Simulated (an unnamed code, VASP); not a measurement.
## Cross-check of AlAs between VASP and the unnamed code

Aim: how closely do two programs agree when they are given the same cell, functional and k mesh? Of the first pair: The structure shown is the end of the unnamed-code relaxation below.

Calculated with the unnamed code; plane waves, with VASP 6.6.1 beside it; PBE.

## 1. Set-up

The structure is orthorhombic, space group Imm2 (No. 44). Conventional cell: a = 3.969 Å, b = 4.052 Å, c = 5.780 Å, α = 90.00°, β = 90.00°, γ = 90.00°. Nearest to Al lie 4 As at 2.46 to 2.48 Å. Nearest to As lie 4 Al at 2.46 to 2.48 Å. Farther neighbours are not listed.

As a file:

```cif
data_structure
_symmetry_space_group_name_H-M 'P 1'
_symmetry_Int_Tables_number 1
_cell_length_a 4.0493
_cell_length_b 4.0493
_cell_length_c 3.9693
_cell_angle_alpha 60.651
_cell_angle_beta 60.651
_cell_angle_gamma 60.050
_cell_volume 46.49
loop_
_atom_site_label
_atom_site_type_symbol
_atom_site_fract_x
_atom_site_fract_y
_atom_site_fract_z
_atom_site_occupancy
Al1 Al 0.00146 0.00146 0.99854 1
As2 As 0.74854 0.74854 0.75146 1
```

## 2. The unnamed code: relaxation, PBE

The unnamed code runs on its PAW soft_1 files.

This run makes the geometry at which the two programs are then compared.

File input.yaml:

```yaml
crystal:
  lattice:
    - [-0.0290106709, 2.8357495663, 2.8772374247]
    - [2.8357495663, -0.0290106709, 2.8772374247]
    - [2.8067388955, 2.8067388955, 0.0]
  atoms:
    - { symbol: Al, position: [0.0007237446, 0.0007237446, -0.0007237446] }
    - { symbol: As, position: [0.7492762554, 0.7492762554, 0.7507237446] }
  conventional_axes: [[0, 0, 1], [1, -1, 0], [1, 1, -1]]
kpoints:
  mp_grid: { grid: [12, 12, 12] }
hamiltonian:
  xc: pbe
  pseudopotentials: { kind: paw, paw: { folder: soft_1 } }
scf:
  occupations: { method: fixed }
output:
  forces: true
  stress: true
  eigenvalues: true
relax:
  adjacent_minimum: "off"
  f_tol: 0.001
  max_steps: 60
  cell: { stress_tol: 0.01, fix: [a, angles] }
```

Launch:

```console
$ dft run input.yaml --threads 4 --pin off --max-ram 10240MiB --backend cpu --events-out ev --progress --plain --runs-dir out
```

Numbers of over 12 decimals in the logs are rounded to 6 here.

The log of the run:

```text
Engine: dft, aarch64-unknown-linux-gnu
Pseudopotentials: kind: paw
Pseudopotential: Al, paw, valence charge 3, recommended cutoff 420 eV (normal), soft_1/Al.paw
Pseudopotential: As, paw, valence charge 15, recommended cutoff 420 eV (normal), soft_1/As.paw
Functional definition: PBE
  parameter kappa = 0.804
  parameter beta = 0.066725
  exchange = pbe_x(kappa = kappa, mu = beta*pi^2/3)
  correlation = pbe_c(beta = beta)
Crystal: 2 atoms, lattice volume = 46.270 Å³
Basis set: ecut = 420 eV, 909 PW (Γ), exchange–correlation on 60×60×54 points (8 copies of the dense FFT grid, shifted against one another)
Bands: 13, of which v1, the nominal top of the filled ones, is band 9 counted from 1 (8 counted from 0)
Symmetry: 4 space group operations
Space group: Imm2 (ITA 44), of the structure as read, at distance tolerance 3.6e-5 Å
k-points: 280 of 1728 (time reversal used)
Non-local potential: Al, projectors of the file, l = 0: 2, l = 1: 2, l = 2: 1
Non-local potential: As, projectors of the file, l = 0: 2, l = 1: 2, l = 2: 3, l = 3: 1
PAW form: soft (Blöchl's): semilocal exchange-correlation on the pseudo side does not see the compensation charge
PAW one-centre angular grid: Al, 110 points (default); XC on 64 Gauss nodes
PAW one-centre angular grid: As, 590 points (default); XC on 64 Gauss nodes
Initial density: superposition of atomic densities (chi_scale 0.1, normalization cell, long waves kept (reshape's long-wave potential 0.00 eV rms))
Initial wavefunctions: pseudopotential atomic-orbital guess
Functional: x = pbe(κ = 0.804, μ = 0.219515), c = pbe(β = 0.066725)
SCF iter   1: F=—  HF=-5394.741220 eV  |F-HF|=—  |Δ(HF+E_count)|=         —  Δρ=3.57e-2  dr2=6.66e-1  ethr=3.10e-3  ⟨swp⟩=4.6  Hψ=18701  notcnv=0  defer=473
preconditioner: auto → none  [insulator: Δε(μ)=1.744 eV  Ē_g=9.990 eV  n_scr=14 (ndim 8)  ℏωp=15.4 eV  f_vac=0.000  ε∞_Penn≈3.4]
SCF iter   2: F=—  HF=-5394.628184 eV  |F-HF|=—  |Δ(HF+E_count)|=   1.13e-1  Δρ=1.64e-2  dr2=9.27e-2  ethr=3.10e-3  ⟨swp⟩=2.1  Hψ=6600  notcnv=0  defer=509
SCF iter   3: F=—  HF=-5394.619985 eV  |F-HF|=—  |Δ(HF+E_count)|=   8.20e-3  Δρ=4.24e-3  dr2=9.66e-3  ethr=5.15e-4  ⟨swp⟩=3.0  Hψ=6762  notcnv=0  defer=517
SCF iter   4: F=—  HF=-5394.617273 eV  |F-HF|=—  |Δ(HF+E_count)|=   2.71e-3  Δρ=7.97e-4  dr2=1.55e-4  ethr=5.37e-5  ⟨swp⟩=2.0  Hψ=6726  notcnv=0  defer=556
SCF iter   5: F=—  HF=-5394.617320 eV  |F-HF|=—  |Δ(HF+E_count)|=   4.75e-5  Δρ=1.99e-4  dr2=7.28e-6  ethr=8.60e-7  ⟨swp⟩=2.2  Hψ=4970  notcnv=0  defer=560
SCF iter   6: F=—  HF=-5394.617323 eV  |F-HF|=—  |Δ(HF+E_count)|=   2.67e-6  Δρ=2.27e-5  dr2=1.23e-7  ethr=4.05e-8  ⟨swp⟩=2.1  Hψ=4489  notcnv=0
SCF iter   7: F=-5394.617323 eV  HF=-5394.617323 eV  |F-HF|=2.62e-10  |Δ(HF+E_count)|=   1.85e-7  Δρ=1.69e-6  dr2=1.56e-9  ethr=5.56e-10  ⟨swp⟩=6.0  Hψ=19854  notcnv=0
SCF 1 converged in 7 iterations: F = -5394.617323 eV  dr2 = 1.56e-9
  greatest PAW one-centre occupation: 0.999 electrons in one spin orbital (limit 2), on the As atom at site 1 (counted from 0), in its partial waves of l = 2
relax step   1: F+E_penalty+E_count = -5394.61732327 eV  Δ(F+E_penalty+E_count) = +0.000e0 eV  max|allowed force component| = 7.887e-2 eV/Å  Δτ_max = 0.0000 Å  P = +1.080 GPa  Ω = 46.270 Å³  fix = [a, alpha, beta, gamma]  reactions: a +2.663 GPa  (7 SCF iters, dr2 threshold 1.00e-7 eV, accepted)
[...]
relax step   2: F+E_penalty+E_count = -5394.61795531 eV  Δ(F+E_penalty+E_count) = -6.320e-4 eV  max|allowed force component| = 1.346e-2 eV/Å  Δτ_max = 0.0038 Å  P = +0.747 GPa  Ω = 46.476 Å³  energy of the carried Pulay correction = -2.553e-5 eV  fix = [a, alpha, beta, gamma]  reactions: a +2.250 GPa  (4 SCF iters, dr2 threshold 2.00e-7 eV, accepted)
[...]
relax step   3: F+E_penalty+E_count = -5394.61797359 eV  Δ(F+E_penalty+E_count) = -1.828e-5 eV  max|allowed force component| = 5.267e-4 eV/Å  Δτ_max = 0.0005 Å  P = +0.727 GPa  Ω = 46.488 Å³  energy of the carried Pulay correction = -2.693e-5 eV  fix = [a, alpha, beta, gamma]  reactions: a +2.186 GPa  (4 SCF iters, dr2 threshold 1.22e-8 eV, accepted)
[...]
relax step   4: F+E_penalty+E_count = -5394.61800329 eV  Δ(F+E_penalty+E_count) = -2.970e-5 eV  max|allowed force component| = 5.299e-4 eV/Å  Δτ_max = 0.0000 Å  P = +0.728 GPa  Ω = 46.488 Å³  fix = [a, alpha, beta, gamma]  reactions: a +2.186 GPa  stress off target by 2.34e-3 GPa on what of the cell is left free  SCF on the basis re-selected at this cell (its energy is not comparable with the rows above)  (5 SCF iters)
basis re-selected at this cell: Δ(F+E_penalty+E_count) = -2.970e-5 eV, ΔP = +0.001 GPa vs the last step (what re-selecting the basis moved, of the pressure what is left beyond the Pulay correction that the steps carried, after the strain that the cell walked since its last selection, with what the two solves' SCF thresholds leave and, on support functions, any second-order correction that the steps lacked; it is no m [...]
SCF converged after 5 iterations
Free energy (F): -5394.618003 eV
Harris-Foulkes:  -5394.618003 eV  (|F-HF|=1.82e-12)
Internal energy: -5394.618003 eV  (E = F + TS)
E sigma→0 (E₀):  -5394.618003 eV
Fermi energy:    5.968355 eV
--- Per-component energies (eV) ---
  E_band       = -275.277699
  E_kinetic    = 120.244673
  E_local      = -2399.061968  (includes V_loc(G=0)·N_el)
  E_nonlocal   = -383.233533
  E_hartree    = 1302.784442
  E_xc         = -108.025581
  E_vxc        = -102.829502  (∫ρ·V_xc dr)
  E_paw        = -2482.970939  (= ΣΔE_a)
  E_vpaw       = -115.966235  (= ΣTr[D̂ρ^β])
  E_aug_tail   = -0.000008  (compensation charges beyond the density's cutoff)
  E_ewald      = -1444.355090
  E_smearing   = -0.000000  (= −TS)
  E_closure    = -0.000000  (closes the sum)
  Σ components = -5394.618003   (vs F -5394.618003, Δ=0.00e0)
--- Forces (eV/Å), atoms counted from 1 ---
  atom   1  Al    -0.00000000    -0.00000000     0.00052989
  atom   2  As     0.00000000     0.00000000    -0.00052995
  max |Σ_I F_I| component: 5.63e-8 eV/Å
--- Stress (GPa, compression-positive) ---
        1.091830       1.094166       0.000000
        1.094166       1.091830       0.000000
        0.000000       0.000000      -0.000160
  P = ⅓ Tr σ = 0.7278 GPa (7.278 kbar)
--- Band table (eV; the first three rows and the last of 280) ---
  k-point 0: bands = [... 5 lower, -5.8769, 5.7824, 5.7948, 5.9684, 7.6929, 9.9851, 10.1456, 10.2187]
  k-point 1: bands = [... 5 lower, -5.8094, 5.1126, 5.7245, 5.7698, 8.2118, 10.1247, 10.2633, 10.3451]
  k-point 2: bands = [... 5 lower, -5.6131, 3.8260, 5.5533, 5.5622, 8.4810, 10.4411, 10.5423, 11.0499]
  k-point 279: bands = [... 5 lower, -4.0330, 0.4363, 3.7038, 3.9435, 7.3720, 8.2914, 15.9689, 16.0344]
--- Relaxed structure (3 steps of the walk, 3 accepted, 1 SCFs on fresh bases) ---
  F+E_penalty+E_count = -5394.61800329 eV   max|allowed force component| = 5.299e-4 eV/Å   (the final SCF, on the basis selected at the relaxed cell)
  cell:  # Å, volume = 46.4876 Å³
    - [-0.029363, 2.836102, 2.890084]
    - [2.836102, -0.029363, 2.890084]
    - [2.806739, 2.806739, 4.8775092189222356e-11]
  atoms:
    - { symbol: Al, position: [0.00146308, 0.00146308, -0.00146308] }
    - { symbol: As, position: [0.748537, 0.748537, 0.751463] }
```

It took 16 s on 4 threads of Arm Neoverse V2, shared host; peak memory 0.52 GiB.

## 3. VASP: single point, PBE, cell relaxed in part, pair 1

The same cell, functional and mesh now go to VASP, with its own data sets.

Lines of VASP's logs that name or quote its potential files are left out.

File INCAR:

```
SYSTEM = AlAs
PREC = Accurate
ENCUT = 500
EDIFF = 1E-06
NELM = 120
ISMEAR = 0
SIGMA = 0.01
LREAL = .FALSE.
ALGO = Normal
GGA = PE
NBANDS = 10
LORBIT = 11
LWAVE = .FALSE.
LCHARG = .FALSE.
ISIF = 2
LASPH = .TRUE.
GGA_COMPAT = .FALSE.
EFERMI = MIDGAP
KPAR = 2
```

File POSCAR:

```
AlAs
1.0
   -0.0293627844      2.8361016798      2.8900842419
    2.8361016798     -0.0293627844      2.8900842419
    2.8067388955      2.8067388955      0.0000000000
Al As
1 1
Direct
    0.0014630834      0.0014630834      0.9985369166
    0.7485369166      0.7485369166      0.7514630834
```

File KPOINTS:

```
Automatic mesh
0
Gamma
12 12 12
0 0 0
```

PAW data sets: Al and As (PBE family, release 64).

Launch:

```console
$ mpirun -np 2 vasp_std
```

The log of the run:

```text
[banner, memory and clock lines left out]
running    2 mpi-ranks, on    1 nodes
 distrk:  each k-point on    1 cores,    2 groups
 distr:  one band on    1 cores,    1 groups

 POSCAR found type information on POSCAR AlAs
 POSCAR found :  2 types and       2 ions
 LDA part: xc-table for (Slater+PW92), standard interpolation
 POSCAR, INCAR and KPOINTS ok, starting setup
 FFT: planning ... GRIDC
 FFT: planning ... GRID_SOFT
 FFT: planning ... GRID
 WAVECAR not read
 entering main loop
       N       E                     dE             d eps       ncg     rms          rms(c)
DAV:   1     0.134862287432E+02    0.13486E+02   -0.29184E+03  5624   0.578E+02
DAV:   2    -0.869771146922E+01   -0.22184E+02   -0.21291E+02  7274   0.877E+01
DAV:   3    -0.959344779808E+01   -0.89574E+00   -0.89442E+00  7028   0.186E+01
DAV:   4    -0.960010307567E+01   -0.66553E-02   -0.66548E-02  6566   0.187E+00
DAV:   5    -0.960022171792E+01   -0.11864E-03   -0.11864E-03  6694   0.240E-01    0.315E+00
DAV:   6    -0.941319849102E+01    0.18702E+00   -0.35601E-01  5968   0.230E+00    0.182E+00
DAV:   7    -0.938188885973E+01    0.31310E-01   -0.16751E-01  6566   0.172E+00    0.672E-01
DAV:   8    -0.938244817185E+01   -0.55931E-03   -0.11366E-02  6022   0.533E-01    0.109E-01
DAV:   9    -0.938257411252E+01   -0.12594E-03   -0.41276E-04  6632   0.126E-01    0.633E-02
DAV:  10    -0.938271285095E+01   -0.13874E-03   -0.20545E-04  6202   0.825E-02    0.859E-03
DAV:  11    -0.938271461695E+01   -0.17660E-05   -0.23087E-05  6858   0.206E-02    0.680E-03
DAV:  12    -0.938271458920E+01    0.27750E-07   -0.16292E-06  6032   0.731E-03
   1 F= -.93827146E+01 E0= -.93827146E+01  d E =0.000000E+00
```

Hardware: 2 MPI ranks of AMD EPYC 9R45 (Zen 5), shared host.

OUTCAR, selected parts (step 3):

```text
ion  position               nearest neighbor table
   1  0.001  0.001  0.999-   2 2.46   2 2.46   2 2.48   2 2.48
   2  0.749  0.749  0.751-   1 2.46   1 2.46   1 2.48   1 2.48

  LATTYP: Found a body centered orthorhombic cell.
 ALAT       =     3.9693282121
 B/A-ratio  =     1.0209230608
 C/A-ratio  =     1.4562082486

 Subroutine GETGRP returns: Found  4 space group operations
 (whereof  4 operations were pure point group operations)

The static configuration has the point symmetry C_2v.

 Found    280 irreducible k-points:

   k-points           NKPTS =    280   k-points in BZ     NKDIM =    280   number of bands    NBANDS=     10

   dimension x,y,z NGX =    30 NGY =   30 NGZ =   30
   dimension x,y,z NGXF=    60 NGYF=   60 NGZF=   60

   ENCUT  =  500.0 eV  36.75 Ry    6.06 a.u.   7.38  7.38  7.24*2*pi/ulx,y,z

   NELECT =       8.0000    total number of electrons

 k-points in reciprocal lattice and weights: Automatic mesh
   0.00000000  0.00000000  0.00000000       0.001
   0.08333333  0.00000000  0.00000000       0.002
   0.16666667  0.00000000  0.00000000       0.002
   0.25000000  0.00000000  0.00000000       0.002
   0.33333333 -0.00000000  0.00000000       0.002
   0.41666667 -0.00000000  0.00000000       0.002
   0.50000000  0.00000000  0.00000000       0.001
   0.08333333  0.08333333  0.00000000       0.001
   0.16666667  0.08333333  0.00000000       0.002
[...]
0.25000000  0.25000000  0.50000000       0.001
  -0.25000000  0.25000000  0.50000000       0.001

 average (electrostatic) potential at core
       1 -76.4285       2 -49.7901

 E-fermi :   4.4649

 k-point     1 :       0.0000    0.0000    0.0000
  band No.  band energies     occupation
      1      -8.0469      2.00000
      2       3.6152      2.00000
      3       3.6275      2.00000
      4       3.8016      2.00000
      5       5.5295      0.00000
      6       7.8028      0.00000
      7       7.9636      0.00000
      8       8.0360      0.00000
      9      12.4171      0.00000
    ...

 k-point     2 :       0.0833    0.0000    0.0000
  band No.  band energies     occupation
      1      -7.9817      2.00000
      2       2.8344      2.00000
      3       3.5451      2.00000
      4       3.7313      2.00000
      5       6.1022      0.00000
      6       7.9319      0.00000
      7       8.0637      0.00000
      8       8.1663      0.00000
      9      12.1450      0.00000
    ...

 k-point     3 :       0.1667    0.0000    0.0000
  band No.  band energies     occupation
      1      -7.7922      2.00000
      2       1.5421      2.00000
      3       3.3634      2.00000
      4       3.5588      2.00000
      5       6.4264      0.00000
      6       8.3270      0.00000
      7       8.4571      0.00000
      8       8.6867      0.00000
      9      11.7531      0.00000
    ...

  Total        0.3692222      0.3692222      0.0531602      0.3185862     -0.0000000     -0.0000000
  in kB       12.7250898     12.7250898      1.8321449     10.9799414     -0.0000000     -0.0000000
  external PRESSURE =       9.0941082 kB  Pullay stress =       0.0000000 kB

  energy-cutoff  :      500.00
  volume of cell :       46.49
      direct lattice vectors                 reciprocal lattice vectors
    -0.029362784  2.836101680  2.890084242    -0.174491782  0.174491782  0.173005338
     2.836101680 -0.029362784  2.890084242     0.174491782 -0.174491782  0.173005338
     2.806738896  2.806738896  0.000000000     0.178142684  0.178142684 -0.173005338

 POSITION                                       TOTAL-FORCE (eV/Angst)
 -----------------------------------------------------------------------------------
      2.80674      2.80674      0.00846        -0.000000     -0.000000      0.001778
      4.21011      4.21011      4.32667         0.000000      0.000000     -0.001778
 -----------------------------------------------------------------------------------
    total drift:                                0.000000      0.000000     -0.000025

  FREE ENERGIE OF THE ION-ELECTRON SYSTEM (eV)
  ---------------------------------------------------
  free  energy   TOTEN  =        -9.3827145892 eV

  energy  without entropy=       -9.3827145892  energy(sigma->0) =       -9.38271459

 total charge
# of ion       s       p       d       tot
------------------------------------------
    1        0.404   0.360   0.000   0.764
    2        1.194   1.666   0.024   2.884
--------------------------------------------------
tot          1.598   2.026   0.024   3.648

[... 3 further parts left out ...]
```

The gap is read on the k-mesh alone, so it is an upper bound where the band edges lie off the mesh.

## 4. Side by side

Known differences besides the potentials themselves: fixed occupations in the unnamed code, narrow Gaussian smearing in VASP; the data sets hold 18 valence electrons in the unnamed code (on its PAW soft_1 files) and 8 in VASP; the cutoff is 420 eV in the unnamed code and 500 eV in VASP; the unnamed code's pressure holds a Pulay correction, VASP's none. Total energies have different zeros and are not compared.

Compared:

| quantity | unnamed code | VASP | difference |
| --- | --- | --- | --- |
| pressure (GPa) | 0.73 | 0.91 | -0.18 |
| gap on the k mesh (eV) | 1.337 | 1.327 | +0.010 |

A gap on the mesh is an upper bound, since the band edges may lie between its points.

## 5. The unnamed code: relaxation, PBE

This run makes the geometry at which the two programs are then compared. The cell compared in this pair holds 46.23 Å³, against 46.49 Å³ for the pair before.

The structure compared here is the end of the unnamed-code relaxation.

input.yaml, the sections that differ from step 2:

```yaml
crystal:
  lattice:
    - [-0.0436828808, 2.8217815834, 2.8900842419]
    - [2.8217815834, -0.0436828808, 2.8900842419]
    - [2.7780987027, 2.7780987027, 0.0]
  atoms:
    - { symbol: Al, position: [0.0014630834, 0.0014630834, -0.0014630834] }
    - { symbol: As, position: [0.7485369166, 0.7485369166, 0.7514630834] }
  conventional_axes: [[0, 0, 1], [1, -1, 0], [1, 1, -1]]
# kpoints, hamiltonian, scf, output, relax: as in step 2
```

Launch:

```console
$ dft run input.yaml --threads 4 --pin off --max-ram 10240MiB --backend cpu --events-out ev --progress --plain --runs-dir out
```

The log of the run:

```text
[...]
Crystal: 2 atoms, lattice volume = 46.013 Å³
Basis set: ecut = 420 eV, 905 PW (Γ), exchange–correlation on 54×54×54 points (8 copies of the dense FFT grid, shifted against one another)
Bands: 13, of which v1, the nominal top of the filled ones, is band 9 counted from 1 (8 counted from 0)
Symmetry: 4 space group operations
[...]
k-points: 280 of 1728 (time reversal used)
[...]
--- Relaxed structure (3 steps of the walk, 3 accepted, 1 SCFs on fresh bases) ---
[...]
cell:  # Å, volume = 46.2266 Å³
    - [-0.044085, 2.822183, 2.902666]
    - [2.822183, -0.044085, 2.902666]
    - [2.7780987027, 2.7780987027, 4.806257390349901e-11]
  atoms:
    - { symbol: Al, position: [0.00221496, 0.00221496, -0.00221496] }
    - { symbol: As, position: [0.747785, 0.747785, 0.752215] }
[key lines of the parts left out:]
SCF converged after 5 iterations
Free energy (F): -5394.609806 eV
Fermi energy:    6.096873 eV
P = ⅓ Tr σ = 1.1156 GPa (11.156 kbar)
```

The job ended after 15 s (4 threads of Arm Neoverse V2, shared host; peak memory 0.52 GiB).

## 6. VASP: single point, PBE, cell relaxed in part, pair 2

The same cell, functional and mesh now go to VASP, with its own data sets.

INCAR is that of step 3.

File POSCAR:

```
AlAs
1.0
   -0.0440845677      2.8221832703      2.9026660956
    2.8221832703     -0.0440845677      2.9026660956
    2.7780987027      2.7780987027      0.0000000000
Al As
1 1
Direct
    0.0022149584      0.0022149584      0.9977850416
    0.7477850416      0.7477850416      0.7522149584
```

KPOINTS is that of step 3.

Launch:

```console
$ mpirun -np 2 vasp_std
```

The log of the run:

```text
[... set-up lines as in an earlier step ...]
 entering main loop
       N       E                     dE             d eps       ncg     rms          rms(c)
DAV:   1     0.135045783477E+02    0.13505E+02   -0.29234E+03  5632   0.577E+02
DAV:   2    -0.870009112011E+01   -0.22205E+02   -0.21287E+02  7454   0.878E+01
DAV:   3    -0.958736181062E+01   -0.88727E+00   -0.88596E+00  6970   0.185E+01
DAV:   4    -0.959406593799E+01   -0.67041E-02   -0.67034E-02  6608   0.188E+00
[...]
DAV:  10    -0.937422619858E+01   -0.13514E-03   -0.19842E-04  6224   0.813E-02    0.801E-03
DAV:  11    -0.937422824814E+01   -0.20496E-05   -0.21800E-05  6906   0.206E-02    0.684E-03
DAV:  12    -0.937422822361E+01    0.24533E-07   -0.17533E-06  6032   0.747E-03
   1 F= -.93742282E+01 E0= -.93742282E+01  d E =0.000000E+00
```

Hardware: 2 MPI ranks of AMD EPYC 9R45 (Zen 5), shared host.

OUTCAR, selected parts (step 6):

```text
  Total        0.5357848      0.5357848      0.0542024      0.4850358     -0.0000000     -0.0000000
  in kB       18.5698953     18.5698953      1.8786136     16.8109747     -0.0000000     -0.0000000
  external PRESSURE =      13.0061347 kB  Pullay stress =       0.0000000 kB

 POSITION                                       TOTAL-FORCE (eV/Angst)
 -----------------------------------------------------------------------------------
      2.77810      2.77810      0.01286        -0.000000     -0.000000      0.002382
      4.16715      4.16715      4.34114         0.000000      0.000000     -0.002382
 -----------------------------------------------------------------------------------
    total drift:                                0.000000      0.000000      0.000004

  FREE ENERGIE OF THE ION-ELECTRON SYSTEM (eV)
  ---------------------------------------------------
  free  energy   TOTEN  =        -9.3742282236 eV

  energy  without entropy=       -9.3742282236  energy(sigma->0) =       -9.37422822

[... 1 part as in an earlier step ...]

[... 2 further parts left out ...]
[key lines of the parts left out:]
E-fermi :   4.5347
```

The run ends at a pressure of 1.30 GPa, with forces up to 0.0024 eV/Å.

[end of part 1 of 2]

[Lines on the potential files, build, host, timing and source positions are cut from VASP's logs without a mark.]

[Logs are printed without paths, hosts, clocks, repeated set-up lines and the standing remarks that a program may print on its own settings, such as how far it seeks lower states.]

[Hosts, paths, dates, database ids (printed as entryN), source tags and the programs' standing remarks are cut or masked in the printed files.]

[VASP runs that did not converge can be left out without a line of their own.]
